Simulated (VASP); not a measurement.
# I (I4/mmm) in VASP: single point with PBEsol

Aim: the single point of I with PBEsol.

Everything below comes from runs of VASP 6.6.1. Logs are shortened: lines on timing, memory, paths and dates and some standing lists are left out, and cuts for length are marked.

## 1. The cell of the first run

Symmetry: I4/mmm, No. 139, tetragonal system. Conventional cell: a = 3.172 Å, b = 3.172 Å, c = 8.871 Å, α = 90.00°, β = 90.00°, γ = 90.00°. I (site symmetry 4/mmm) has 4 I at 3.17 Å within 4.2 Å.

## 2. Single point, PBEsol, non-collinear spin, zero start, spin-orbit coupling

Input file INCAR:

```
SYSTEM = I
  PREC = Accurate
  ENCUT = 520
  EDIFF = 1E-7
  ISMEAR = -1
  SIGMA = 0.05
  LREAL = .FALSE.
  LASPH = .TRUE.
  NELM = 150
  ALGO = Normal
  ISIF = 2
  LWAVE = .FALSE.
  LCHARG = .TRUE.
  LNONCOLLINEAR = .TRUE.
  MAGMOM = 0 0 0
  LORBIT = 11
  LSORBIT = .TRUE.
  GGA_COMPAT = .FALSE.
  LORBMOM = .TRUE.
  GGA = PS
  LVHAR = .TRUE.
  NBANDS = 18
```

Input file KPOINTS:

```
Automatic mesh
0
G
  9 9 9
  0 0 0
```

Input file POSCAR:

```
I
1.0
   -1.5860461000      1.5860461000      4.4354003200
    1.5860461000     -1.5860461000      4.4354003200
    1.5860461000      1.5860461000     -4.4354003200
I
1
Direct
    0.0000000000      0.0000000000      0.0000000000
```

Potentials or basis: VASP PAW PBE potentials, release 64 (I).

The run is started by

```
$ cat potpaw_PBE.64/I/POTCAR > POTCAR
$ mpirun -np 1 vasp_ncl > vasp.out
```

OUTCAR:

```text
SYSTEM = I
   PREC = Accurate
   ENCUT = 520
   EDIFF = 1E-7
   ISMEAR = -1
   LREAL = .FALSE.
   LASPH = .TRUE.
   NELM = 150
   ISIF = 2
   LNONCOLLINEAR = .TRUE.
   LORBIT = 11
   LSORBIT = .TRUE.
   GGA = PS

 ion  position               nearest neighbor table
   1  0.000  0.000  0.000-

  LATTYP: Found a body centered tetragonal cell.
 ALAT       =     3.1720922000
 C/A-ratio  =     2.7965141240

  Lattice vectors:

 A1 = (  -1.5860461000,   1.5860461000,   4.4354003200)
 A2 = (   1.5860461000,  -1.5860461000,   4.4354003200)
 A3 = (   1.5860461000,   1.5860461000,  -4.4354003200)

Analysis of symmetry for initial positions (statically):
=====================================================================
 Subroutine PRICEL returns:
 Original cell was already a primitive cell.

 Routine SETGRP: Setting up the symmetry group for a
 body centered tetragonal supercell.

 Subroutine GETGRP returns: Found 16 space group operations
 (whereof 16 operations were pure point group operations)
 out of a pool of 16 trial point group operations.

The static configuration has the point symmetry D_4h.

Analysis of symmetry for dynamics (positions and initial velocities):
=====================================================================
 Subroutine PRICEL returns:
 Original cell was already a primitive cell.

 Routine SETGRP: Setting up the symmetry group for a
 body centered tetragonal supercell.

 Subroutine GETGRP returns: Found 16 space group operations
 (whereof 16 operations were pure point group operations)
 out of a pool of 16 trial point group operations.

The dynamic configuration has the point symmetry D_4h.

Analysis of structural, dynamic, and magnetic symmetry:
=====================================================================
 Subroutine PRICEL returns:
 Original cell was already a primitive cell.

 Routine SETGRP: Setting up the symmetry group for a
 body centered tetragonal supercell.

 Subroutine GETGRP returns: Found 16 space group operations
 (whereof 16 operations were pure point group operations)
 out of a pool of 16 trial point group operations.

The overall configuration has the point symmetry D_4h.

 Subroutine INISYM returns: Found 16 space group operations
 (whereof 16 operations are pure point group operations),
 and found     1 'primitive' translations

[... 150 lines left out ...]
 Fermi energy:         2.8839433294

 k-point     1 :       0.0000    0.0000    0.0000
  band No.  band energies     occupation
      1     -11.3695      1.00000
      2     -11.3695      1.00000
      3      -0.1232      1.00000
      4      -0.1232      1.00000
      5       3.2380      0.00084
      6       3.2380      0.00084
[... 481 lines left out ...]
      5      -1.0868      1.00000
      6      -1.0868      1.00000
[... 10 lines left out ...]
     17      14.0191      0.00000
     18      14.0192      0.00000

 [... further k-points ...]

------------------------ aborting loop because EDIFF is reached ----------------------------------------

  FORCE on cell =-STRESS in cart. coord.  units (eV):
  Direction    XX          YY          ZZ          XY          YZ          ZX
  --------------------------------------------------------------------------------------
  -------------------------------------------------------------------------------------
  Total        0.2352900      0.2352900     -0.1484199      0.0000000      0.0000000      0.0000000
  in kB        8.4467492      8.4467492     -5.3281719      0.0000000      0.0000000      0.0000000
  external PRESSURE =       3.8551089 kB  Pullay stress =       0.0000000 kB

 VOLUME and BASIS-vectors are now :
 -----------------------------------------------------------------------------
  energy-cutoff  :      520.00
  volume of cell :       44.63
      direct lattice vectors                 reciprocal lattice vectors
    -1.586046100  1.586046100  4.435400320     0.000000000  0.315249349  0.112729396
     1.586046100 -1.586046100  4.435400320     0.315249349  0.000000000  0.112729396
     1.586046100  1.586046100 -4.435400320     0.315249349  0.315249349  0.000000000

 POSITION                                       TOTAL-FORCE (eV/Angst)
 -----------------------------------------------------------------------------------
      0.00000      0.00000      0.00000        -0.000000      0.000000      0.000000
 -----------------------------------------------------------------------------------
    total drift:                                0.000000      0.000000     -0.000000

  FREE ENERGIE OF THE ION-ELECTRON SYSTEM (eV)
  ---------------------------------------------------
  free  energy   TOTEN  =        -1.8196108475 eV

  energy  without entropy=       -1.8100056832  energy(sigma->0) =       -1.81480827

 orbital moment (x)

 # of ion     p       d       tot
 ----------------------------------------
  1         0.000   0.000   0.000
 ----------------------------------------
            0.000   0.000   0.000

 orbital moment (y)

 # of ion     p       d       tot
 ----------------------------------------
  1         0.000  -0.000  -0.000
 ----------------------------------------
            0.000  -0.000  -0.000

 orbital moment (z)

 # of ion     p       d       tot
 ----------------------------------------
  1         0.000  -0.000  -0.000
 ----------------------------------------
            0.000  -0.000  -0.000

 Spin-Orbit-Coupling matrix elements

 Ion:    1  E_soc:     -0.3457886
 l=   1
     0.0000000    -0.0527376    -0.0671225
    -0.0527376     0.0000000    -0.0527376
    -0.0671225    -0.0527376     0.0000000
 l=   2
     0.0000000     0.0000087     0.0000000     0.0000087    -0.0001152
     0.0000087     0.0000000    -0.0000471    -0.0000035    -0.0000506
     0.0000000    -0.0000471     0.0000000    -0.0000471     0.0000000
     0.0000087    -0.0000035    -0.0000471     0.0000000    -0.0000506
    -0.0001152    -0.0000506     0.0000000    -0.0000506     0.0000000
 l=   3
     0.0000000     0.0000000     0.0000000     0.0000000     0.0000000     0.0000000     0.0000000
     0.0000000     0.0000000     0.0000000     0.0000000     0.0000000     0.0000000     0.0000000
     0.0000000     0.0000000     0.0000000     0.0000000     0.0000000     0.0000000     0.0000000
     0.0000000     0.0000000     0.0000000     0.0000000     0.0000000     0.0000000     0.0000000
     0.0000000     0.0000000     0.0000000     0.0000000     0.0000000     0.0000000     0.0000000
     0.0000000     0.0000000     0.0000000     0.0000000     0.0000000     0.0000000     0.0000000
     0.0000000     0.0000000     0.0000000     0.0000000     0.0000000     0.0000000     0.0000000

 total charge

# of ion       s       p       d       tot
------------------------------------------
    1        1.549   2.604   0.031   4.184

 magnetization (x)

# of ion       s       p       d       tot
------------------------------------------
    1        0.000  -0.000  -0.000   0.000

 magnetization (y)

# of ion       s       p       d       tot
------------------------------------------
    1        0.000   0.000   0.000   0.000

 magnetization (z)

# of ion       s       p       d       tot
------------------------------------------
    1        0.000  -0.000   0.000  -0.000
```

stdout:

```text
POSCAR found type information on POSCAR I
 POSCAR found :  1 types and       1 ions
 scaLAPACK will be used
 -----------------------------------------------------------------------------
|                                                                             |
|                                                                             |
|     You enforced a specific xc type in the INCAR file but a different       |
|     I HOPE YOU KNOW WHAT YOU ARE DOING!                                     |
|                                                                             |
 -----------------------------------------------------------------------------

 LDA part: xc-table for (Slater+PW92), standard interpolation
 POSCAR, INCAR and KPOINTS ok, starting setup
 FFT: planning ... GRIDC
 FFT: planning ... GRID_SOFT
 FFT: planning ... GRID
 WAVECAR not read
 entering main loop
```

Wall time 5.7 min (1 thread of AMD EPYC 7R43 (Zen 3), shared host); peak memory 0.48 GiB.

Results:

```
Free energy                                           : -1.8196 eV
Pressure                                              : 0.4 GPa
Net moment                                            : 0.00 μB per cell
Valence electrons inside the program's atomic spheres : I 4.18
```

Stress tensor (GPa, compression positive):
```
 0.84  0.00  0.00
 0.00  0.84  0.00
 0.00  0.00 -0.53
```

Moments on the atoms (μB; x, y, z):
```
I   0.00 0.00 0.00
```

Caveat: the PAW data sets were made with another functional, which shifts forces and pressure a little.
